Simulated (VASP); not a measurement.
# MnSb: cell size against the level of theory

Aim: relax MnSb at several levels and hold each cell against experiment. The levels: PBE, LDA, r2SCAN and PBE + D3(BJ). LASPH is on for some levels and off for others; the table marks which. The start is a cell from a database of measured crystal structures.

Main program and level: VASP 6.6.1; PBE, spin-polarised from a ferromagnetic start; plane waves and PAW (Mn_pv, Sb), in the first sound run; inputs show where later runs differ.

This is a report of a sequence of runs, with most program output left out.

## (1) Set-up

Before any relaxation, the start is as follows. The structure is hexagonal, space group P6_3/mmc (No. 194). The conventional cell has a = 4.120 Å, b = 4.120 Å, c = 5.795 Å, α = 90.00°, β = 90.00°, γ = 120.00°. Nearest to Mn lie 6 Sb at 2.79 Å and 2 Mn at 2.90 Å. Nearest to Sb lie 6 Mn at 2.79 Å. Farther neighbours are not listed.

Structure file:

```cif
data_structure
_symmetry_space_group_name_H-M 'P6_3/mmc'
_symmetry_Int_Tables_number 194
_cell_length_a 4.1200
_cell_length_b 4.1200
_cell_length_c 5.7950
_cell_angle_alpha 90.000
_cell_angle_beta 90.000
_cell_angle_gamma 120.000
_cell_volume 85.19
loop_
_atom_site_label
_atom_site_type_symbol
_atom_site_symmetry_multiplicity
_atom_site_Wyckoff_symbol
_atom_site_fract_x
_atom_site_fract_y
_atom_site_fract_z
_atom_site_occupancy
Mn1 Mn 2 a 0.00000 0.00000 0.00000 1
Sb1 Sb 2 c 0.33333 0.66667 0.25000 1
```

## (2) Relaxation with PBE

The start need not lie at this functional's minimum. ISIF = 3 frees volume, shape and positions, and EDIFFG sets the threshold on forces and stress at which the search stops. PBE, the usual starting point, adds the gradient of the density.

File INCAR:

```
SYSTEM = MnSb
PREC = Accurate
ENCUT = 520
EDIFF = 1E-06
NELM = 100
ISMEAR = -1
SIGMA = 0.05
LREAL = .FALSE.
ALGO = Normal
GGA = PE
NBANDS = 26
ISPIN = 2
MAGMOM = 4 4 0 0
LMAXMIX = 4
LORBIT = 11
LWAVE = .FALSE.
LCHARG = .FALSE.
KPAR = 2
IBRION = 2
NSW = 60
ISIF = 3
EDIFFG = -0.01
```

File POSCAR:

```
MnSb
1.0
    4.1200000000      0.0000000000      0.0000000000
   -2.0600000000      3.5680246636      0.0000000000
    0.0000000000      0.0000000000      5.7950000000
Mn Sb
2 2
Direct
    0.0000000000      0.0000000000      0.0000000000
    0.0000000000      0.0000000000      0.5000000000
    0.3333333333      0.6666666667      0.2500000000
    0.6666666667      0.3333333333      0.7500000000
```

File KPOINTS:

```
Automatic mesh
0
Gamma
6 6 4
0 0 0
```

Potentials, in the order of the species: Mn_pv and Sb (PBE family, release 64).

On the command line:

```bash
$ mpirun -np 2 vasp_std
```

Wall time 78 s (2 MPI ranks of Intel Xeon 6975P-C (Granite Rapids), shared host); peak memory 0.57 GiB.

The magnetic state follows from one typed start and may not be the lowest. The k-mesh is coarse for a metal. LASPH is off, so gradient terms of the non-spherical density inside the spheres are left out; for open d or f shells this can shift gaps and moments. The run keeps the 24 symmetry operations of its start, so it cannot find a distortion of lower symmetry.

Step by step:

| step | energy less that of the first step (eV) | largest force (eV/Å) | pressure (GPa) | volume (Å³) |
| --- | --- | --- | --- | --- |
| 1 | 0.0000 | 0.0000 | -2.38 | 85.19 |
| 2 | -0.0314 | 0.0000 | 0.32 | 81.34 |
| 3 | -0.0315 | 0.0000 | 0.17 | 81.53 |
| 4 | -0.0336 | 0.0000 | 0.15 | 81.61 |
| 5 | -0.0344 | 0.0000 | 0.10 | 81.70 |
| 6 | -0.0344 | 0.0000 | 0.09 | 81.70 |
| 7 | -0.0344 | 0.0000 | -0.07 | 81.86 |

| conventional cell, symmetrised | before | after | change |
| --- | --- | --- | --- |
| a (Å) | 4.120 | 4.099 | -0.5 % |
| b (Å) | 4.120 | 4.099 | -0.5 % |
| c (Å) | 5.795 | 5.626 | -2.9 % |
| volume (Å³/atom) | 21.30 | 20.47 | -3.9 % |

The relaxed structure:

```cif
data_structure
_symmetry_space_group_name_H-M 'P 1'
_symmetry_Int_Tables_number 1
_cell_length_a 4.0991
_cell_length_b 4.0991
_cell_length_c 5.6257
_cell_angle_alpha 90.000
_cell_angle_beta 90.000
_cell_angle_gamma 120.000
_cell_volume 81.86
loop_
_atom_site_label
_atom_site_type_symbol
_atom_site_fract_x
_atom_site_fract_y
_atom_site_fract_z
_atom_site_occupancy
Mn1 Mn 0.00000 0.00000 0.00000 1
Mn2 Mn 0.00000 0.00000 0.50000 1
Sb3 Sb 0.33333 0.66667 0.25000 1
Sb4 Sb 0.66667 0.33333 0.75000 1
```

Numbers from this step:

```yaml
electrons: 36
bands: 26
irreducible_k_points: 21
symmetry_operations: 24
free_energy_toten: -26.37 eV
energy_at_zero_smearing: -26.37 eV
fermi_energy: 8.281 eV
pressure: -0.06606 GPa
moment_of_the_cell_from_the_last_line_of_the_log: 6.488 μB
metallic: yes
scf_cycles_over_all_ionic_steps: 58
```

Spin moment in the PAW sphere by atom:

| atom | spin moment in the PAW sphere (μB) |
| --- | --- |
| Mn1 | 3.28 |
| Mn2 | 3.28 |
| Sb3 | -0.12 |
| Sb4 | -0.12 |

It ends with forces that vanish by symmetry and a pressure of -0.07 GPa. The volume lies -3.9 % from that of the database's start, which holds the thermal and zero-point expansion of its experiment. The conventional cell has a = 4.099 and c = 5.626 Å. Against its usual tendency, PBE gives a cell smaller than the listed one. The largest moment is 3.28 μB.

## (3) Relaxation with LDA

This step: LDA, spin-polarised from a ferromagnetic start; plane waves and PAW (Mn_pv, Sb) (VASP 6.6.1).

LDA, the lowest rung, knows the local density alone.

INCAR, as its differences from that of step 2:

```diff
@@ -9,3 +9,3 @@
 ALGO = Normal
-GGA = PE
+GGA = CA
 NBANDS = 26
```

POSCAR is that of step 2.

KPOINTS is that of step 2.

On the command line:

```bash
$ mpirun -np 2 vasp_std
```

Run time: 2.8 min. Hardware: 2 MPI ranks; peak memory 0.49 GiB.

The moments of the start collapse, so the state is non-magnetic; other starts or orders were not tried. The PAW data sets were made with PBE, though LDA sets exist; this is a small mismatch. After so large a change of volume the plane waves of the start cell no longer fit, so the final stress carries a basis-set error.

Relaxation path:

| step | energy less that of the first step (eV) | largest force (eV/Å) | pressure (GPa) | volume (Å³) |
| --- | --- | --- | --- | --- |
| 1 | 0.0000 | 0.0000 | -10.41 | 85.19 |
| 2 | -0.2723 | 0.0000 | -5.88 | 69.24 |
| 3 | 0.7315 | 0.0000 | 39.58 | 56.02 |
| 4 | -0.3306 | 0.0000 | -1.07 | 66.91 |
| 5 | -0.3339 | 0.0000 | 0.41 | 66.26 |
| 6 | -0.5042 | 0.0000 | 5.52 | 64.21 |
| 7 | -0.5352 | 0.0000 | 8.88 | 63.09 |
| 8 | -0.6192 | 0.0000 | 6.59 | 63.95 |
| 9 | -0.6817 | 0.0000 | 2.00 | 65.77 |
| 10 | -0.6846 | 0.0000 | 2.64 | 65.49 |
| 11 | -0.6931 | 0.0000 | 1.29 | 65.98 |
| 12 | -0.6952 | 0.0000 | 0.12 | 66.43 |
| 13 | -0.6952 | 0.0000 | 0.19 | 66.38 |
| 14 | -0.6952 | 0.0000 | 0.28 | 66.36 |
| 15 | -0.6954 | 0.0000 | 0.20 | 66.41 |
| 16 | -0.6954 | 0.0000 | 0.05 | 66.48 |

| cell as run | before | after | change |
| --- | --- | --- | --- |
| a (Å) | 4.120 | 4.036 | -2.0 % |
| b (Å) | 4.120 | 4.036 | -2.0 % |
| c (Å) | 5.795 | 4.713 | -18.7 % |
| volume (Å³/atom) | 21.30 | 16.62 | -22.0 % |

The relaxed structure:

```xyz
4
Lattice="4.0357 0.0000 0.0000 -2.0179 3.4950 0.0000 0.0000 0.0000 4.7134" Properties=species:S:1:pos:R:3 pbc="T T T"
Mn    0.0000    0.0000    0.0000
Mn    0.0000    0.0000    2.3567
Sb    0.0000    2.3300    1.1783
Sb    2.0179    1.1650    3.5350
```

Numbers from this step:

```yaml
free_energy_toten: -29.54 eV
energy_at_zero_smearing: -29.52 eV
fermi_energy: 10.08 eV
pressure: 0.05302 GPa
scf_cycles_over_all_ionic_steps: 143
```

The spin moment in the PAW sphere vanishes on all atoms.

It ends at 16.62 Å³/atom, -22.0 % from the start, with 0.05 GPa left. The conventional cell has a = 4.036 and c = 4.713 Å. The moments are lost on the way, which shrinks a magnet's cell; a magnetic solution may have been missed. That is far more than a functional's usual error.

## (4) Relaxation with r2SCAN

This step: r2SCAN, spin-polarised from a ferromagnetic start; plane waves and PAW (Mn_pv, Sb) (VASP 6.6.1).

r2SCAN adds the kinetic-energy density, costs more than a GGA and is run with LASPH.

INCAR, as its differences from that of step 3:

```diff
@@ -9,3 +9,4 @@
 ALGO = Normal
-GGA = CA
+METAGGA = R2SCAN
+LASPH = .TRUE.
 NBANDS = 26
```

POSCAR is that of step 3.

KPOINTS is that of step 3.

On the command line:

```bash
$ mpirun -np 2 vasp_std
```

Run time: 4.2 min. Hardware: 2 MPI ranks; peak memory 0.61 GiB; 8.3 min of CPU time.

The PAW data sets were made with PBE, which is usual practice but a small mismatch for other functionals.

Step by step:

| step | energy less that of the first step (eV) | largest force (eV/Å) | pressure (GPa) | volume (Å³) |
| --- | --- | --- | --- | --- |
| 1 | 0.0000 | 0.0000 | 0.50 | 85.19 |
| 2 | -0.0029 | 0.0000 | -0.20 | 86.00 |
| 3 | -0.0029 | 0.0000 | -0.30 | 86.12 |
| 4 | -0.0039 | 0.0000 | -0.12 | 85.85 |
| 5 | -0.0040 | 0.0000 | -0.07 | 85.78 |

| conventional cell, symmetrised | before | after | change |
| --- | --- | --- | --- |
| a (Å) | 4.120 | 4.151 | +0.8 % |
| b (Å) | 4.120 | 4.151 | +0.8 % |
| c (Å) | 5.795 | 5.747 | -0.8 % |
| volume (Å³/atom) | 21.30 | 21.45 | +0.7 % |

The relaxed structure:

```
Mn Sb
1.0
     4.15142    0.00000    0.00000
    -2.07571    3.59524    0.00000
     0.00000    0.00000    5.74749
Mn Sb
2 2
Direct
  0.00000 0.00000 0.00000
  0.00000 0.00000 0.50000
  0.33333 0.66667 0.25000
  0.66667 0.33333 0.75000
```

Spin moment in the PAW sphere by atom:

| atom | spin moment in the PAW sphere (μB) |
| --- | --- |
| Mn1 | 3.79 |
| Mn2 | 3.79 |
| Sb3 | -0.19 |
| Sb4 | -0.19 |

It ends at 21.45 Å³/atom, +0.7 % from the start, with -0.07 GPa left. The conventional cell has a = 4.151 and c = 5.747 Å. The largest moment is 3.79 μB.

## (5) Relaxation with PBE + D3(BJ)

This step: PBE with D3(BJ), spin-polarised from a ferromagnetic start; plane waves and PAW (Mn_pv, Sb) (VASP 6.6.1).

A dispersion term adds the long-range attraction that semilocal functionals lack. D3 with Becke-Johnson damping keeps a finite attraction at short range.

INCAR, as its differences from that of step 4:

```diff
@@ -9,4 +9,4 @@
 ALGO = Normal
-METAGGA = R2SCAN
-LASPH = .TRUE.
+GGA = PE
+IVDW = 12
 NBANDS = 26
```

POSCAR is that of step 4.

KPOINTS is that of step 4.

On the command line:

```bash
$ mpirun -np 2 vasp_std
```

It took 59 s on 2 MPI ranks; peak memory 0.59 GiB; 1.9 min of CPU time.

Relaxation path:

| step | energy less that of the first step (eV) | largest force (eV/Å) | pressure (GPa) | volume (Å³) |
| --- | --- | --- | --- | --- |
| 1 | 0.0000 | 0.0000 | -5.40 | 85.19 |
| 2 | -0.1519 | 0.0000 | 0.03 | 76.64 |
| 3 | -0.1519 | 0.0000 | 0.07 | 76.63 |
| 4 | -0.1524 | 0.0000 | 0.05 | 76.67 |
| 5 | -0.1525 | 0.0000 | 0.01 | 76.71 |

| conventional cell, symmetrised | before | after | change |
| --- | --- | --- | --- |
| a (Å) | 4.120 | 4.003 | -2.8 % |
| b (Å) | 4.120 | 4.003 | -2.8 % |
| c (Å) | 5.795 | 5.528 | -4.6 % |
| volume (Å³/atom) | 21.30 | 19.18 | -10.0 % |

Final coordinates:

```
Mn Sb
1.0
     4.00289    0.00000    0.00000
    -2.00144    3.46660    0.00000
     0.00000    0.00000    5.52817
Mn Sb
2 2
Direct
  0.00000 0.00000 0.00000
  0.00000 0.00000 0.50000
  0.33333 0.66667 0.25000
  0.66667 0.33333 0.75000
```

It ends at 19.18 Å³/atom, -10.0 % from the start, with 0.01 GPa left. The conventional cell has a = 4.003 and c = 5.528 Å. The largest moment is 3.01 μB. Against plain PBE, the dispersion term moves a by -2.3 % and c by -1.7 %.

## (6) The cells as a table

This step: relaxed cells at several levels; plane waves and PAW (VASP 6.6.1).

Derived from the runs above.

Lengths are those of the conventional cell; cost is the wall time of each run, as given at its step, times its ranks, without the set-up around it; LASPH differs between rows, which moves results and costs too. Results by level, by row:

| level | volume (Å³/atom) | change from the start (%) | a (Å) | c (Å) | largest site moment (μB) | cost (core minutes) | LASPH |
| --- | --- | --- | --- | --- | --- | --- | --- |
| PBE | 20.47 | -3.9 | 4.099 | 5.626 | 3.28 | 2.6 | off |
| LDA | 16.62 | -22 | 4.036 | 4.713 | 0 | 5.63 | off |
| r2SCAN | 21.45 | 0.7 | 4.151 | 5.747 | 3.794 | 8.37 | on |
| PBE + D3(BJ) | 19.18 | -10 | 4.003 | 5.528 | 3.013 | 1.97 | off |

## (7) Results

* volume, PBE: 20.47 Å³/atom
* volume, LDA: 16.62 Å³/atom
* volume, r2SCAN: 21.45 Å³/atom
* volume, PBE + D3(BJ): 19.18 Å³/atom

In words: For MnSb the levels give volumes between 16.62 Å³/atom (LDA) and 21.45 Å³/atom (r2SCAN), a spread of 29.0 %, while the cost of the finished runs spans a factor of 4.3. Against the volume of the start, a cell from experiment, r2SCAN comes nearest (+0.7 %) and LDA lies farthest (-22.0 %); thermal expansion is in that cell alone. Within 2 % of it: r2SCAN. The costs hold the number of ionic steps as well as the price of the functional. Against the listed lengths the levels give a from -2.8 % to +0.8 % and c from -18.7 % to -0.8 %. LDA ended without moments and the others with them, so the comparison mixes magnetic states. Adding D3(BJ) to PBE changes the volume by -6.3 % (a by -2.3 % and c by -1.7 %). Within 0.02 Å all end in space group P6_3/mmc; the runs can't lower the symmetry of the start. The k-sampling is coarse for a metal, so the Fermi level, moments, pressures and the shape of the cell carry errors. Only the typed magnetic starts were tried, so the magnetic ground state may differ and with it the other results. LASPH is on for some levels and off for others, so differences between them are not the functional's alone. The largest site moment differs between levels, from 0.00 μB (LDA) to 3.79 μB (r2SCAN); larger moments and larger volumes go together in magnets, so the two can't be judged apart. Each is a single relaxation on the plane waves of the start cell, so larger changes of volume carry a basis-set error that was not tested here. Zero-point and thermal expansion are not included.

[Lines on the potential files, build, host, timing and source positions are cut from VASP's logs without a mark.]

[Logs are printed without paths, hosts, clocks, repeated set-up lines and the standing remarks that a program may print on its own settings, such as how far it seeks lower states.]

[Hosts, paths, dates, database ids (printed as entryN), source tags and the programs' standing remarks are cut or masked in the printed files.]

[A measured line is paired with the nearest computed mode of its activity, which favours agreement.]

[In band tables of VASP the shares of atoms and orbitals are scaled to a sum of 1 inside the atoms' spheres.]
